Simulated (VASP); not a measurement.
# TiTc (Pm-3m) in VASP: notebook

Runs on TiTc. Level: r2SCAN. Tasks: single point.

Everything below comes from runs of VASP 6.6.1. Logs are shortened: lines on timing, memory, paths and dates and some standing lists are left out, and cuts for length are marked.

### Step 1. The cell of the first run

The structure is cubic, space group Pm-3m (No. 221). The conventional cell has a = 3.029 Å, b = 3.029 Å, c = 3.029 Å, α = 90.00°, β = 90.00°, γ = 90.00°. Within 3.5 Å of Ti (site symmetry m-3m) lie 8 Tc at 2.62 Å and 6 Ti at 3.03 Å. Tc (site symmetry m-3m) has 8 Ti at 2.62 Å and 6 Tc at 3.03 Å within 3.5 Å.

### Step 2. Single point, r2SCAN

POSCAR

```
TiTc
1.0
    3.0285048100      0.0000000000      0.0000000000
    0.0000000000      3.0285048100      0.0000000000
    0.0000000000      0.0000000000      3.0285048100
Ti Tc
1 1
Direct
    0.5000000000      0.5000000000      0.5000000000
    0.0000000000      0.0000000000      0.0000000000
```

INCAR.step1

```
SYSTEM = TiTc
ALGO = Normal
EDIFF = 1E-4
ENCUT = 520
GGA = PE
ISMEAR = -1
LASPH = .True.
LCHARG = .False.
LREAL = .False.
LWAVE = .True.
NBANDS = 20
NELM = 60
PREC = Accurate
SIGMA = 0.1
```

INCAR.step2

```
SYSTEM = TiTc
ALGO = Normal
EDIFF = 1E-6
ENCUT = 520
ISIF = 2
ISMEAR = -1
ISTART = 1
LASPH = .True.
LCHARG = .True.
LELF = .True.
LMIXTAU = .True.
LREAL = .False.
LVHAR = .True.
LWAVE = .False.
METAGGA = R2SCAN
NBANDS = 20
NELM = 60
PREC = Accurate
SIGMA = 0.1
```

KPOINTS

```
k-points
0
Gamma
  11 11 11
  0 0 0
```

Potentials or basis: VASP PAW PBE potentials, release 64 (Ti_sv, Tc_pv).

Launch:

```sh
cat potpaw_PBE.64/Ti_sv/POTCAR potpaw_PBE.64/Tc_pv/POTCAR > POTCAR
cp INCAR.step1 INCAR
mpirun -np 1 vasp_std > vasp.out
cp INCAR.step2 INCAR
mpirun -np 1 vasp_std > vasp.out
```

OUTCAR:

```text
SYSTEM = TiTc
   EDIFF = 1E-6
   ENCUT = 520
   ISIF = 2
   ISMEAR = -1
   ISTART = 1
   LASPH = .True.
   LREAL = .False.
   METAGGA = R2SCAN
   NELM = 60
   PREC = Accurate

 ion  position               nearest neighbor table
   1  0.500  0.500  0.500-   2 2.62   2 2.62   2 2.62   2 2.62   2 2.62   2 2.62   2 2.62   2 2.62

   2  0.000  0.000  0.000-   1 2.62   1 2.62   1 2.62   1 2.62   1 2.62   1 2.62   1 2.62   1 2.62

  LATTYP: Found a simple cubic cell.
 ALAT       =     3.0285048100

  Lattice vectors:

 A1 = (   3.0285048100,   0.0000000000,   0.0000000000)
 A2 = (   0.0000000000,   3.0285048100,   0.0000000000)
 A3 = (   0.0000000000,   0.0000000000,   3.0285048100)

Analysis of symmetry for initial positions (statically):
=====================================================================
 Subroutine PRICEL returns:
 Original cell was already a primitive cell.

 Routine SETGRP: Setting up the symmetry group for a
 simple cubic supercell.

 Subroutine GETGRP returns: Found 48 space group operations
 (whereof 48 operations were pure point group operations)
 out of a pool of 48 trial point group operations.

The static configuration has the point symmetry O_h .

Analysis of symmetry for dynamics (positions and initial velocities):
=====================================================================
 Subroutine PRICEL returns:
 Original cell was already a primitive cell.

 Routine SETGRP: Setting up the symmetry group for a
 simple cubic supercell.

 Subroutine GETGRP returns: Found 48 space group operations
 (whereof 48 operations were pure point group operations)
 out of a pool of 48 trial point group operations.

The dynamic configuration has the point symmetry O_h .

 Subroutine INISYM returns: Found 48 space group operations
 (whereof 48 operations are pure point group operations),
 and found     1 'primitive' translations

----------------------------------------------------------------------------------------

                                     Primitive cell

  volume of cell :      27.7770

  direct lattice vectors                    reciprocal lattice vectors
     3.028504810  0.000000000  0.000000000     0.330195942  0.000000000  0.000000000
     0.000000000  3.028504810  0.000000000     0.000000000  0.330195942  0.000000000
     0.000000000  0.000000000  3.028504810     0.000000000  0.000000000  0.330195942

  length of vectors
     3.028504810  3.028504810  3.028504810     0.330195942  0.330195942  0.330195942

  position of ions in fractional coordinates (direct lattice)
     0.500000000  0.500000000  0.500000000
     0.000000000  0.000000000  0.000000000
[... 76 lines left out ...]
   NELM   =     60;   NELMIN=  2; NELMDL=  0     # of ELM steps
   EDIFF  = 0.1E-05   stopping-criterion for ELM
   LREAL  =      F    real-space projection
   EDIFFG = 0.1E-04   stopping-criterion for IOM
   NSW    =      0    number of steps for IOM
   IBRION =     -1    ionic relax: 0-MD 1-quasi-New 2-CG
   NFREE  =      0    steps in history (QN), initial steepest desc. (CG)
   ISIF   =      2    stress and relaxation
   ISYM   =      2    0-nonsym 1-usesym 2-fastsym
   POTIM  = 0.5000    time-step for ionic-motion
   TEBEG  =    0.0;   TEEND  =   0.0 temperature during run
   PSTRESS=    0.0 pullay stress
   NELECT =      25.0000    total number of electrons
   NUPDOWN=      -1.0000    fix difference up-down
   EMIN   =  10.00;   EMAX   =-10.00  energy-range for DOS
   EFERMI =   0.00;   METHOD = LEGACY
   ISMEAR =    -1;   SIGMA  =   0.10  broadening in eV -4-tet -1-fermi 0-gaus
   EFERMI_NEDOS =   21; number of points for ismear=-14 and -15
   IALGO  =     38    algorithm
   IMIX   =      4    mixing-type and parameters
     AMIX     =   0.40;   BMIX     =  1.00
     AMIX_MAG =   1.60;   BMIX_MAG =  1.00
  volume/ion in A,a.u.               =      13.89        93.72
  Fermi-wavevector in a.u.,A,eV,Ry     =   1.580617  2.986932 33.992104  2.498349
  Thomas-Fermi vector in A             =   2.680817
   LORBIT       =      0    0 simple, 1 ext, 2 COOP (PROOUT), +10 PAW based schemes
   METAGGA = R2SCAN    functional components
   LHFCALC =     F    Hartree Fock is set to
   AEXX    =    0.0000 exact exchange contribution
   IVDW    =     0    specifies the selected vdW correction
   LEPSILON=     F    determine dielectric tensor
   LRPA    =     F    only Hartree local field effects (RPA)
 non-spin polarized calculation
  energy-cutoff  :      520.00
  volume of cell :       27.78
 maximum number of plane-waves:       759
 NGX is ok and might be reduce to    24
   NGX = 11   NGY = 11   NGZ = 11

 number of electron      25.0000006 magnetization

 Free energy of the ion-electron system (eV)
  ---------------------------------------------------
  ext. energy  EPLUGINS =         0.00000000
  ---------------------------------------------------
  free energy    TOTEN  =       -39.91602461 eV

  energy without entropy =      -39.86030690  energy(sigma->0) =      -39.88816575

 E-fermi :  11.6260     XC(G=0): -14.4696

 val. band max:       11.5812188163   @ k =   0.1818   0.0000   0.0000
 cond. band min:      11.6544491148   @ k =   0.4545   0.3636   0.0909
 fundamental gap:      0.0732302985
 Fermi energy:        11.6259823021

 k-point     1 :       0.0000    0.0000    0.0000
  band No.  band energies     occupation
      1     -46.8400      2.00000
      2     -27.6869      2.00000
      3     -27.6869      2.00000
      4     -27.6869      2.00000
      5     -21.9125      2.00000
      6     -21.9125      2.00000
[... 541 lines left out ...]
     19      19.7306      0.00000
     20      25.6679      0.00000

 [... further k-points ...]

------------------------ aborting loop because EDIFF is reached ----------------------------------------

  FORCE on cell =-STRESS in cart. coord.  units (eV):
  Direction    XX          YY          ZZ          XY          YZ          ZX
  --------------------------------------------------------------------------------------
  -------------------------------------------------------------------------------------
  Total        2.7614844      2.7614844      2.7614844     -0.0000000     -0.0000000      0.0000000
  in kB      159.2826136    159.2826136    159.2826136     -0.0000000     -0.0000000      0.0000000
  external PRESSURE =     159.2826136 kB  Pullay stress =       0.0000000 kB

 VOLUME and BASIS-vectors are now :
 -----------------------------------------------------------------------------
  energy-cutoff  :      520.00
  volume of cell :       27.78
      direct lattice vectors                 reciprocal lattice vectors
     3.028504810  0.000000000  0.000000000     0.330195942  0.000000000  0.000000000
     0.000000000  3.028504810  0.000000000     0.000000000  0.330195942  0.000000000
     0.000000000  0.000000000  3.028504810     0.000000000  0.000000000  0.330195942

 POSITION                                       TOTAL-FORCE (eV/Angst)
 -----------------------------------------------------------------------------------
      1.51425      1.51425      1.51425         0.000000      0.000000      0.000000
      0.00000      0.00000      0.00000         0.000000      0.000000      0.000000
 -----------------------------------------------------------------------------------
    total drift:                                0.000000      0.000000     -0.000000

  FREE ENERGIE OF THE ION-ELECTRON SYSTEM (eV)
  ---------------------------------------------------
  free  energy   TOTEN  =       -39.9160246067 eV

  energy  without entropy=      -39.8603068970  energy(sigma->0) =      -39.88816575
```

OUTCAR.step1:

```text
SYSTEM = TiTc
   EDIFF = 1E-4
   ENCUT = 520
   GGA = PE
   ISMEAR = -1
   LASPH = .True.
   LREAL = .False.
[... 773 lines left out ...]
      1.51425      1.51425      1.51425         0.000000      0.000000      0.000000
      0.00000      0.00000      0.00000         0.000000      0.000000      0.000000
 -----------------------------------------------------------------------------------
    total drift:                                0.000000      0.000000     -0.000000

  FREE ENERGIE OF THE ION-ELECTRON SYSTEM (eV)
  ---------------------------------------------------
  free  energy   TOTEN  =       -19.0525737659 eV

  energy  without entropy=      -18.9956458763  energy(sigma->0) =      -19.02410982
```

OSZICAR.step1:

```text
N       E                     dE             d eps       ncg     rms          rms(c)
DAV:   1     0.298737793940E+03    0.29874E+03   -0.13515E+04  2296   0.145E+03
DAV:   2    -0.157549567296E+01   -0.30031E+03   -0.29181E+03  2372   0.433E+02
DAV:   3    -0.201178215843E+02   -0.18542E+02   -0.18231E+02  3820   0.104E+02
DAV:   4    -0.207307917408E+02   -0.61297E+00   -0.61037E+00  2712   0.144E+01
DAV:   5    -0.207444001104E+02   -0.13608E-01   -0.13604E-01  2724   0.194E+00    0.197E+01
DAV:   6    -0.197421958803E+02    0.10022E+01   -0.86022E+00  2380   0.273E+01    0.118E+01
DAV:   7    -0.192578827352E+02    0.48431E+00   -0.70880E+00  2496   0.188E+01    0.514E+00
DAV:   8    -0.190447010733E+02    0.21318E+00   -0.10603E+00  2560   0.858E+00    0.167E+00
DAV:   9    -0.190524517758E+02   -0.77507E-02   -0.88601E-02  2608   0.250E+00    0.515E-01
DAV:  10    -0.190524973985E+02   -0.45623E-04   -0.67277E-03  2700   0.682E-01    0.902E-02
DAV:  11    -0.190525737659E+02   -0.76367E-04   -0.32462E-04  2448   0.159E-01
   1 F= -.19052574E+02 E0= -.19024110E+02  d E =-.569279E-01
```

It took 72 s on 1 thread of Intel Xeon Platinum 8488C (Sapphire Rapids), shared host; peak memory 0.16 GiB.

Results:

* Free energy: -39.9160 eV
* Pressure: 15.9 GPa
* Band gap on the k mesh: zero (an odd number of electrons rules out a gap without spin polarisation)

Caveat: the cell stands under pressure; the PAW data sets were made with another functional, which shifts forces and pressure a little.

### Step 3. Single point, r2SCAN

This run uses another cell than the first one, of 14.18 Å³/atom.

POSCAR

```
TiTc
1.0
    3.0498330100      0.0000000000      0.0000000000
    0.0000000000      3.0498330100      0.0000000000
    0.0000000000      0.0000000000      3.0498330100
Ti Tc
1 1
Direct
    0.5000000000      0.5000000000      0.5000000000
    0.0000000000      0.0000000000      0.0000000000
```

INCAR.step1

```
SYSTEM = TiTc
PREC     = Accurate       ! precision mode
ENCUT    = 520            ! plane-wave cutoff, eV
ISMEAR   = -1             ! smearing method
SIGMA    = 0.1            ! smearing width, eV
LREAL    = .FALSE.        ! projectors in reciprocal space
LASPH    = .TRUE.         ! aspherical terms in the spheres
NELM     = 60             ! most SCF steps
NBANDS   = 20             ! bands
GGA      = PE             ! functional
ALGO     = Normal         ! electronic algorithm
EDIFF    = 1E-4           ! SCF threshold, eV
LWAVE    = .TRUE.         ! write WAVECAR
LCHARG   = .FALSE.        ! write CHGCAR
```

INCAR.step2

```
SYSTEM = TiTc
PREC     = Accurate       ! precision mode
ENCUT    = 520            ! plane-wave cutoff, eV
EDIFF    = 1E-6           ! SCF threshold, eV
ISMEAR   = -1             ! smearing method
SIGMA    = 0.1            ! smearing width, eV
LREAL    = .FALSE.        ! projectors in reciprocal space
LASPH    = .TRUE.         ! aspherical terms in the spheres
NELM     = 60             ! most SCF steps
ALGO     = Normal         ! electronic algorithm
ISIF     = 2              ! what is computed and relaxed
LWAVE    = .FALSE.        ! write WAVECAR
LCHARG   = .FALSE.        ! write CHGCAR
METAGGA  = R2SCAN         ! meta-GGA
LMIXTAU  = .TRUE.       
NBANDS   = 20             ! bands
ISTART   = 1
```

KPOINTS

```
regular mesh
0
G
  11 11 11
  0 0 0
```

Potentials or basis: VASP PAW PBE potentials, release 64 (Ti_sv, Tc_pv).

Launch:

```sh
cat potpaw_PBE.64/Ti_sv/POTCAR potpaw_PBE.64/Tc_pv/POTCAR > POTCAR
cp INCAR.step1 INCAR
mpirun -np 1 vasp_std > vasp.out
cp INCAR.step2 INCAR
mpirun -np 1 vasp_std > vasp.out
```

It took 72 s on 1 thread of Intel Xeon Platinum 8488C (Sapphire Rapids), shared host; peak memory 0.17 GiB.

Results (log left out):

| Property | Result |
| --- | --- |
| Free energy | -39.9649 eV |
| Pressure | 10.3 GPa |
| Band gap on the k mesh | zero (an odd number of electrons rules out a gap without spin polarisation) |

Levels at points of the mesh, in eV from the Fermi level:
```
           k point  band 10  band 11  band 12  band 13  band 14  band 15  band 16  band 17
(0.00, 0.00, 0.00)    -4.47    -0.29    -0.29    -0.29     2.97     2.97     4.71     4.71
```

Caveat: the cell stands under pressure; the PAW data sets were made with another functional, which shifts forces and pressure a little.

### Step 4. Single point, r2SCAN

This run uses another cell than the first one, of 14.48 Å³/atom.

POSCAR

```
TiTc
1.0
    3.0708670100      0.0000000000      0.0000000000
    0.0000000000      3.0708670100      0.0000000000
    0.0000000000      0.0000000000      3.0708670100
Ti Tc
1 1
Direct
    0.5000000000      0.5000000000      0.5000000000
    0.0000000000      0.0000000000      0.0000000000
```

INCAR.step1

```
PREC = Accurate
ENCUT = 520
ISMEAR = -1
SIGMA = 0.1
LREAL = F
LASPH = T
NELM = 60
NBANDS = 20
GGA = PE
ALGO = Normal
EDIFF = 1E-4
LWAVE = T
LCHARG = F
```

INCAR.step2

```
PREC = Accurate
ENCUT = 520
EDIFF = 1E-6
ISMEAR = -1
SIGMA = 0.1
LREAL = F
LASPH = T
NELM = 60
ALGO = Normal
ISIF = 2
LWAVE = F
LCHARG = F
METAGGA = R2SCAN
LMIXTAU = T
NBANDS = 20
ISTART = 1
```

KPOINTS

```
Automatic mesh
0
Gamma
  11 11 11
```

Launch:

```sh
cat potpaw_PBE.64/Ti_sv/POTCAR potpaw_PBE.64/Tc_pv/POTCAR > POTCAR
cp INCAR.step1 INCAR
mpirun -np 1 vasp_std > vasp.out
cp INCAR.step2 INCAR
mpirun -np 1 vasp_std > vasp.out
```

Wall time 75 s (1 thread of Intel Xeon Platinum 8488C (Sapphire Rapids), shared host); peak memory 0.16 GiB.

It converged, with:

| Item | Value |
| --- | --- |
| Free energy | -39.9943 eV |
| Pressure | 5.2 GPa |
| Band gap on the k mesh | zero (an odd number of electrons rules out a gap without spin polarisation) |

Levels at points of the mesh, in eV from the Fermi level:
| k point | band 11 | band 12 | band 13 | band 14 | band 15 | band 16 |
| --- | --- | --- | --- | --- | --- | --- |
| (0.00, 0.00, 0.00) | -0.27 | -0.27 | -0.27 | 2.93 | 2.93 | 4.61 |

Caveat: the cell stands under pressure; the PAW data sets were made with another functional, which shifts forces and pressure a little.

(Part 1 of 2 ends here.)

The gap in the log of VASP goes by the Fermi energy; the results here count the filled bands.